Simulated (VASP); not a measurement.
# RuS2 (Laurite): convergence with the k-mesh and plane-wave cutoff, part 2 of 4

A convergence test on RuS2 (Laurite): the k-mesh and plane-wave cutoff. The series runs use r2SCAN. The start is a cell from a database of measured crystal structures.

VASP 6.6.1; r2SCAN; plane waves and PAW (Ru_pv, S).

Still holding for the runs below: Spin-orbit coupling is off here; it would split degenerate levels.

So far. Step 4 (K-mesh: 3 3 3): Against the run before the energy moves by -14.90 meV an atom and the pressure by -0.46 GPa, after 15 cycles in 16 s.

## (5) K-mesh: 4 4 4

File INCAR:

```
SYSTEM = RuS2
PREC = Accurate
ENCUT = 400
EDIFF = 1E-06
NELM = 100
ISMEAR = -1
SIGMA = 0.05
LREAL = .FALSE.
ALGO = Normal
METAGGA = R2SCAN
LASPH = .TRUE.
NBANDS = 64
LORBIT = 11
LWAVE = .FALSE.
LCHARG = .FALSE.
KPAR = 8
ISIF = 2
```

File POSCAR:

```
RuS2
1.0
    5.6106000000      0.0000000000      0.0000000000
    0.0000000000      5.6106000000      0.0000000000
    0.0000000000      0.0000000000      5.6106000000
Ru S
4 8
Direct
    0.0000000000      0.0000000000      0.0000000000
    0.5000000000      0.0000000000      0.5000000000
    0.5000000000      0.5000000000      0.0000000000
    0.0000000000      0.5000000000      0.5000000000
    0.3883100000      0.3883100000      0.3883100000
    0.1116900000      0.6116900000      0.8883100000
    0.8883100000      0.1116900000      0.6116900000
    0.6116900000      0.8883100000      0.1116900000
    0.6116900000      0.6116900000      0.6116900000
    0.8883100000      0.3883100000      0.1116900000
    0.1116900000      0.8883100000      0.3883100000
    0.3883100000      0.1116900000      0.8883100000
```

File KPOINTS:

```
Automatic mesh
0
Gamma
4 4 4
0 0 0
```

PAW data sets: Ru_pv and S (PBE family, release 64).

Run with:

```bash
mpirun -np 8 vasp_std
```

Output:

```text
[banner, memory and clock lines left out]
running    8 mpi-ranks, on    1 nodes
[...]
[... a notice as in an earlier step ...]

 [... a notice as in an earlier step ...]

 LDA part: xc-table for (None), standard interpolation
 POSCAR, INCAR and KPOINTS ok, starting setup
[...]
entering main loop
       N       E                     dE             d eps       ncg     rms          rms(c)
DAV:   1     0.775735660697E+03    0.77574E+03   -0.50270E+04  1584   0.134E+03
DAV:   2    -0.140350699015E+03   -0.91609E+03   -0.88508E+03  1576   0.391E+02
DAV:   3    -0.203052186804E+03   -0.62701E+02   -0.61179E+02  1704   0.944E+01
DAV:   4    -0.204746697715E+03   -0.16945E+01   -0.16840E+01  1640   0.157E+01
[...]
DAV:  12    -0.174187156302E+03   -0.30400E-04   -0.26438E-04  1560   0.878E-02    0.323E-02
DAV:  13    -0.174187159188E+03   -0.28860E-05   -0.23671E-05  1648   0.194E-02    0.267E-02
DAV:  14    -0.174187158479E+03    0.70942E-06   -0.56979E-06  1288   0.115E-02
   1 F= -.17418716E+03 E0= -.17418715E+03  d E =-.133175E-04
```

Elapsed: 51 s, on 8 MPI ranks of AMD EPYC 9R45, shared host; peak memory 2.3 GiB; 5.4 min of CPU time.

OUTCAR, selected parts (step 5):

```text
  Total        1.9114628      1.9114628      1.9114628     -0.0000000     -0.0000000      0.0000000
  in kB       17.3399768     17.3399768     17.3399768     -0.0000000     -0.0000000      0.0000000
  external PRESSURE =      17.3399768 kB  Pullay stress =       0.0000000 kB

 POSITION                                       TOTAL-FORCE (eV/Angst)
 -----------------------------------------------------------------------------------
      0.00000      0.00000      0.00000         0.000000      0.000000      0.000000
      2.80530      0.00000      2.80530         0.000000      0.000000      0.000000
      2.80530      2.80530      0.00000         0.000000      0.000000      0.000000
      0.00000      2.80530      2.80530         0.000000      0.000000      0.000000
      2.17865      2.17865      2.17865        -0.013927     -0.013927     -0.013927
      0.62665      3.43195      4.98395         0.013927      0.013927     -0.013927
      4.98395      0.62665      3.43195        -0.013927      0.013927      0.013927
      3.43195      4.98395      0.62665         0.013927     -0.013927      0.013927
      3.43195      3.43195      3.43195         0.013927      0.013927      0.013927
      4.98395      2.17865      0.62665        -0.013927     -0.013927      0.013927
      0.62665      4.98395      2.17865         0.013927     -0.013927     -0.013927
      2.17865      0.62665      4.98395        -0.013927      0.013927     -0.013927
 -----------------------------------------------------------------------------------
    total drift:                               -0.000000      0.000000     -0.000000

  FREE ENERGIE OF THE ION-ELECTRON SYSTEM (eV)
  ---------------------------------------------------
  free  energy   TOTEN  =      -174.1871584788 eV

  energy  without entropy=     -174.1871451614  energy(sigma->0) =     -174.18715182

[... 1 part as in an earlier step ...]

[... 2 further parts left out ...]
[key lines of the parts left out:]
E-fermi :   9.3583
```

Against the run before the energy moves by +0.86 meV an atom and the pressure by +0.01 GPa, after 14 cycles in 51 s.

## (6) K-mesh: 5 5 5

INCAR is that of step 5.

POSCAR is that of step 5.

File KPOINTS:

```
Automatic mesh
0
Gamma
5 5 5
0 0 0
```

Run with:

```bash
mpirun -np 8 vasp_std
```

Output:

```text
[... set-up lines as in an earlier step ...]
 entering main loop
       N       E                     dE             d eps       ncg     rms          rms(c)
DAV:   1     0.771488960441E+03    0.77149E+03   -0.50067E+04  1592   0.133E+03
DAV:   2    -0.140781442132E+03   -0.91227E+03   -0.88175E+03  1592   0.389E+02
DAV:   3    -0.202992622200E+03   -0.62211E+02   -0.60732E+02  1704   0.942E+01
DAV:   4    -0.204744448933E+03   -0.17518E+01   -0.17409E+01  1600   0.160E+01
[...]
DAV:  12    -0.174187921394E+03   -0.32269E-04   -0.26170E-04  1576   0.866E-02    0.323E-02
DAV:  13    -0.174187923482E+03   -0.20880E-05   -0.21619E-05  1672   0.190E-02    0.261E-02
DAV:  14    -0.174187923086E+03    0.39644E-06   -0.55877E-06  1296   0.113E-02
   1 F= -.17418792E+03 E0= -.17418792E+03  d E =-.921087E-05
```

The job ended after 51 s (8 MPI ranks; peak memory 2.3 GiB).

OUTCAR, selected parts (step 6):

```text
  Total        1.9095323      1.9095323      1.9095323      0.0000000     -0.0000000     -0.0000000
  in kB       17.3224640     17.3224640     17.3224640      0.0000000     -0.0000000     -0.0000000
  external PRESSURE =      17.3224640 kB  Pullay stress =       0.0000000 kB

 POSITION                                       TOTAL-FORCE (eV/Angst)
 -----------------------------------------------------------------------------------
      0.00000      0.00000      0.00000        -0.000000      0.000000      0.000000
      2.80530      0.00000      2.80530        -0.000000      0.000000      0.000000
      2.80530      2.80530      0.00000        -0.000000      0.000000      0.000000
      0.00000      2.80530      2.80530        -0.000000      0.000000      0.000000
      2.17865      2.17865      2.17865        -0.014092     -0.014092     -0.014092
      0.62665      3.43195      4.98395         0.014092      0.014092     -0.014092
      4.98395      0.62665      3.43195        -0.014092      0.014092      0.014092
      3.43195      4.98395      0.62665         0.014092     -0.014092      0.014092
      3.43195      3.43195      3.43195         0.014092      0.014092      0.014092
      4.98395      2.17865      0.62665        -0.014092     -0.014092      0.014092
      0.62665      4.98395      2.17865         0.014092     -0.014092     -0.014092
      2.17865      0.62665      4.98395        -0.014092      0.014092     -0.014092
 -----------------------------------------------------------------------------------
    total drift:                               -0.000000      0.000000     -0.000000

  FREE ENERGIE OF THE ION-ELECTRON SYSTEM (eV)
  ---------------------------------------------------
  free  energy   TOTEN  =      -174.1879230859 eV

  energy  without entropy=     -174.1879138750  energy(sigma->0) =     -174.18791848

[... 2 parts as in an earlier step ...]

[... 1 further part left out ...]
[key lines of the parts left out:]
E-fermi :   9.3730
```

Against the run before the energy moves by -0.06 meV an atom while the pressure stays within 0.01 GPa, after 14 cycles in 51 s.

## (7) K-mesh: 6 6 6

INCAR is that of step 6.

POSCAR is that of step 6.

File KPOINTS:

```
Automatic mesh
0
Gamma
6 6 6
0 0 0
```

Run with:

```bash
mpirun -np 8 vasp_std
```

Output:

```text
[... set-up lines as in an earlier step ...]
 entering main loop
       N       E                     dE             d eps       ncg     rms          rms(c)
DAV:   1     0.772467332437E+03    0.77247E+03   -0.50211E+04  3440   0.134E+03
DAV:   2    -0.140339228739E+03   -0.91281E+03   -0.88078E+03  3416   0.391E+02
DAV:   3    -0.203102789488E+03   -0.62764E+02   -0.61346E+02  3816   0.945E+01
DAV:   4    -0.204747733830E+03   -0.16449E+01   -0.16347E+01  3536   0.154E+01
[...]
DAV:  12    -0.174187984145E+03   -0.31499E-04   -0.26720E-04  3408   0.879E-02    0.324E-02
DAV:  13    -0.174187986555E+03   -0.24101E-05   -0.22847E-05  3616   0.194E-02    0.263E-02
DAV:  14    -0.174187986048E+03    0.50667E-06   -0.54941E-06  2848   0.112E-02
   1 F= -.17418799E+03 E0= -.17418798E+03  d E =-.683736E-05
```

Run time: 71 s. Hardware: 8 MPI ranks; peak memory 2.6 GiB; 7.5 min of CPU time.

From OUTCAR (step 7):

```text
  Total        1.9080658      1.9080658      1.9080658     -0.0000000      0.0000000      0.0000000
  in kB       17.3091604     17.3091604     17.3091604     -0.0000000      0.0000000      0.0000000
  external PRESSURE =      17.3091604 kB  Pullay stress =       0.0000000 kB

 POSITION                                       TOTAL-FORCE (eV/Angst)
 -----------------------------------------------------------------------------------
      0.00000      0.00000      0.00000        -0.000000      0.000000      0.000000
      2.80530      0.00000      2.80530        -0.000000      0.000000      0.000000
      2.80530      2.80530      0.00000        -0.000000      0.000000      0.000000
      0.00000      2.80530      2.80530        -0.000000      0.000000      0.000000
      2.17865      2.17865      2.17865        -0.014036     -0.014036     -0.014036
      0.62665      3.43195      4.98395         0.014036      0.014036     -0.014036
      4.98395      0.62665      3.43195        -0.014036      0.014036      0.014036
      3.43195      4.98395      0.62665         0.014036     -0.014036      0.014036
      3.43195      3.43195      3.43195         0.014036      0.014036      0.014036
      4.98395      2.17865      0.62665        -0.014036     -0.014036      0.014036
      0.62665      4.98395      2.17865         0.014036     -0.014036     -0.014036
      2.17865      0.62665      4.98395        -0.014036      0.014036     -0.014036
 -----------------------------------------------------------------------------------
    total drift:                               -0.000000      0.000000     -0.000000

  FREE ENERGIE OF THE ION-ELECTRON SYSTEM (eV)
  ---------------------------------------------------
  free  energy   TOTEN  =      -174.1879860482 eV

  energy  without entropy=     -174.1879792108  energy(sigma->0) =     -174.18798263

[... 1 part as in an earlier step ...]

[... 2 further parts left out ...]
[key lines of the parts left out:]
E-fermi :   9.3844
```

Against the run before the energy moves by -0.01 meV an atom while the pressure stays within 0.01 GPa, after 14 cycles in 71 s.

## (8) K-mesh: 7 7 7

INCAR is that of step 7.

POSCAR is that of step 7.

File KPOINTS:

```
Automatic mesh
0
Gamma
7 7 7
0 0 0
```

Run with:

```bash
mpirun -np 8 vasp_std
```

Output:

```text
[... set-up lines as in an earlier step ...]
 entering main loop
       N       E                     dE             d eps       ncg     rms          rms(c)
DAV:   1     0.769899756930E+03    0.76990E+03   -0.50185E+04  3464   0.133E+03
DAV:   2    -0.140667569016E+03   -0.91057E+03   -0.87854E+03  3440   0.390E+02
DAV:   3    -0.203091885936E+03   -0.62424E+02   -0.61061E+02  3744   0.944E+01
DAV:   4    -0.204746256190E+03   -0.16544E+01   -0.16433E+01  3544   0.156E+01
[...]
DAV:  12    -0.174187914086E+03   -0.31008E-04   -0.27194E-04  3416   0.888E-02    0.325E-02
DAV:  13    -0.174187916149E+03   -0.20635E-05   -0.22074E-05  3600   0.192E-02    0.262E-02
DAV:  14    -0.174187915691E+03    0.45863E-06   -0.57721E-06  2872   0.115E-02
   1 F= -.17418792E+03 E0= -.17418791E+03  d E =-.567912E-05
```

Wall time 72 s (8 MPI ranks); peak memory 2.6 GiB; 7.5 min of CPU time.

From OUTCAR (step 8):

```text
  Total        1.9076180      1.9076180      1.9076180     -0.0000000      0.0000000      0.0000000
  in kB       17.3050980     17.3050980     17.3050980     -0.0000000      0.0000000      0.0000000
  external PRESSURE =      17.3050980 kB  Pullay stress =       0.0000000 kB

 POSITION                                       TOTAL-FORCE (eV/Angst)
 -----------------------------------------------------------------------------------
      0.00000      0.00000      0.00000        -0.000000     -0.000000      0.000000
      2.80530      0.00000      2.80530        -0.000000     -0.000000      0.000000
      2.80530      2.80530      0.00000        -0.000000     -0.000000      0.000000
      0.00000      2.80530      2.80530        -0.000000     -0.000000      0.000000
      2.17865      2.17865      2.17865        -0.014098     -0.014098     -0.014098
      0.62665      3.43195      4.98395         0.014098      0.014098     -0.014098
      4.98395      0.62665      3.43195        -0.014098      0.014098      0.014098
      3.43195      4.98395      0.62665         0.014098     -0.014098      0.014098
      3.43195      3.43195      3.43195         0.014098      0.014098      0.014098
      4.98395      2.17865      0.62665        -0.014098     -0.014098      0.014098
      0.62665      4.98395      2.17865         0.014098     -0.014098     -0.014098
      2.17865      0.62665      4.98395        -0.014098      0.014098     -0.014098
 -----------------------------------------------------------------------------------
    total drift:                               -0.000000      0.000000     -0.000000

  FREE ENERGIE OF THE ION-ELECTRON SYSTEM (eV)
  ---------------------------------------------------
  free  energy   TOTEN  =      -174.1879156906 eV

  energy  without entropy=     -174.1879100115  energy(sigma->0) =     -174.18791285

[... 2 parts as in an earlier step ...]

[... 1 further part left out ...]
[key lines of the parts left out:]
E-fermi :   9.3966
```

Against the run before the energy moves by +0.01 meV an atom while the pressure stays within 0.01 GPa, after 14 cycles in 72 s.

## (9) The k-mesh series as a table

This step: convergence of r2SCAN results with the mesh; plane waves and PAW (VASP 6.6.1).

This step runs nothing: it gathers the runs above.

Differences are taken from the run with 7 7 7. Results of the series, by row:

```csv
setting,status,energy less the reference (meV/atom),pressure (GPa),largest force difference (meV/Å),gap (eV),SCF cycles,wall time (s)
1 1 1,converged,-429.6,-8.359,3298,0.3735,15,8.8
2 2 2,converged,14.1,2.188,27,0.9312,14,15.6
3 3 3,converged,-0.7997,1.727,3.868,1.017,15,16
4 4 4,converged,0.06342,1.734,0.171,0.9348,14,51
5 5 5,converged,-4.69e-4,1.732,0.006,0.931,14,51
6 6 6,converged,-0.005815,1.731,0.062,0.9346,14,71
7 7 7,converged,0,1.731,0,0.915,14,72
```

## (10) Plane-wave cutoff: ENCUT = 160

This step: r2SCAN; plane waves and PAW (Ru_pv, S) (VASP 6.6.1).

The basis grows with ENCUT, and energy and stress both move with it.

INCAR: that of step 8 with these lines changed.

```diff
@@ -2,3 +2,3 @@
 PREC = Accurate
-ENCUT = 400
+ENCUT = 160
 EDIFF = 1E-06
```

POSCAR is that of step 8.

File KPOINTS:

```
Automatic mesh
0
Gamma
4 4 4
0 0 0
```

Run with:

```bash
mpirun -np 8 vasp_std
```

Output:

```text
[... set-up lines as in an earlier step ...]
 entering main loop
       N       E                     dE             d eps       ncg     rms          rms(c)
DAV:   1     0.293331026202E+03    0.29333E+03   -0.31284E+04  1752   0.652E+02
DAV:   2    -0.176073025699E+03   -0.46940E+03   -0.45265E+03  1736   0.235E+02
DAV:   3    -0.199679469295E+03   -0.23606E+02   -0.23279E+02  1648   0.490E+01
DAV:   4    -0.200078071115E+03   -0.39860E+00   -0.39717E+00  1600   0.633E+00
DAV:   5    -0.200086085419E+03   -0.80143E-02   -0.80132E-02  1640   0.795E-01    0.742E+01
DAV:   6    -0.164996456095E+03    0.35090E+02   -0.42294E+01  1440   0.305E+01    0.330E+01
DAV:   7    -0.164092177832E+03    0.90428E+00   -0.73186E+00  1432   0.139E+01    0.219E+01
DAV:   8    -0.163853358689E+03    0.23882E+00   -0.16601E+00  1488   0.671E+00    0.100E+00
DAV:   9    -0.163858317766E+03   -0.49591E-02   -0.74014E-02  1528   0.915E-01    0.755E-01
DAV:  10    -0.163858437876E+03   -0.12011E-03   -0.66865E-03  1552   0.374E-01    0.314E-01
DAV:  11    -0.163858899482E+03   -0.46161E-03   -0.10194E-03  1512   0.131E-01    0.859E-02
DAV:  12    -0.163858900585E+03   -0.11026E-05   -0.83253E-05  1472   0.310E-02    0.488E-02
DAV:  13    -0.163858897017E+03    0.35679E-05   -0.79942E-06  1504   0.873E-03    0.298E-02
DAV:  14    -0.163858897039E+03   -0.22490E-07   -0.99841E-07   704   0.407E-03
   1 F= -.16385890E+03 E0= -.16385890E+03  d E =-.273143E-05
```

Elapsed: 14 s, on 8 MPI ranks; peak memory 1 GiB.

Parts of OUTCAR (step 10):

```text
   ENCUT  =  160.0 eV  11.76 Ry    3.43 a.u.   5.79  5.79  5.79*2*pi/ulx,y,z

   NELECT =     104.0000    total number of electrons

 E-fermi :   9.3736

 k-point     1 :       0.0000    0.0000    0.0000
  band No.  band energies     occupation
    ...
     48       8.0378      2.00000
     49       8.1666      2.00000
     50       8.1666      2.00000
     51       8.1666      2.00000
     52       8.3501      2.00000
     53       9.8524      0.00014
     54      11.7499      0.00000
     55      11.7499      0.00000
     56      11.7499      0.00000
     57      11.8797      0.00000
    ...

  Total     -174.9525655   -174.9525655   -174.9525655      0.0000000      0.0000000      0.0000000
  in kB    -1587.0951902  -1587.0951902  -1587.0951902      0.0000000      0.0000000      0.0000000
  external PRESSURE =   -1587.0951902 kB  Pullay stress =       0.0000000 kB

 POSITION                                       TOTAL-FORCE (eV/Angst)
 -----------------------------------------------------------------------------------
      0.00000      0.00000      0.00000         0.000000     -0.000000     -0.000000
      2.80530      0.00000      2.80530         0.000000     -0.000000     -0.000000
      2.80530      2.80530      0.00000         0.000000     -0.000000     -0.000000
      0.00000      2.80530      2.80530         0.000000     -0.000000     -0.000000
      2.17865      2.17865      2.17865        -0.103914     -0.103914     -0.103914
      0.62665      3.43195      4.98395         0.103914      0.103914     -0.103914
      4.98395      0.62665      3.43195        -0.103914      0.103914      0.103914
      3.43195      4.98395      0.62665         0.103914     -0.103914      0.103914
      3.43195      3.43195      3.43195         0.103914      0.103914      0.103914
      4.98395      2.17865      0.62665        -0.103914     -0.103914      0.103914
      0.62665      4.98395      2.17865         0.103914     -0.103914     -0.103914
      2.17865      0.62665      4.98395        -0.103914      0.103914     -0.103914
 -----------------------------------------------------------------------------------
    total drift:                                0.000000     -0.000000     -0.000000

  FREE ENERGIE OF THE ION-ELECTRON SYSTEM (eV)
  ---------------------------------------------------
  free  energy   TOTEN  =      -163.8588970392 eV

  energy  without entropy=     -163.8588943077  energy(sigma->0) =     -163.85889567

[... 5 parts as in an earlier step ...]

[... 11 further parts left out ...]
```

Numbers from this step:

| Property | Result |
| --- | --- |
| irreducible k points | 11 |
| free energy (TOTEN) | -163.8589 eV |
| Fermi energy | 9.374 eV |
| pressure | -158.7 GPa |
| valence top at k | 0.5, 0.5, 0 |
| gap on the k-mesh | 1.114 eV |
| least direct gap on the k-mesh | 1.502 eV |

The series starts at -13.6549 eV an atom and -158.71 GPa, after 14 cycles in 14 s.

(Continued in part 3 of 4.)

[Lines on the potential files, build, host, timing and source positions are cut from VASP's logs without a mark.]

[Logs are printed without paths, hosts, clocks, repeated set-up lines and the standing remarks that a program may print on its own settings, such as how far it seeks lower states.]

[Hosts, paths, dates, database ids (printed as entryN), source tags and the programs' standing remarks are cut or masked in the printed files.]

[A measured line is paired with the nearest computed mode of its activity, which favours agreement.]

[In band tables of VASP the shares of atoms and orbitals are scaled to a sum of 1 inside the atoms' spheres.]
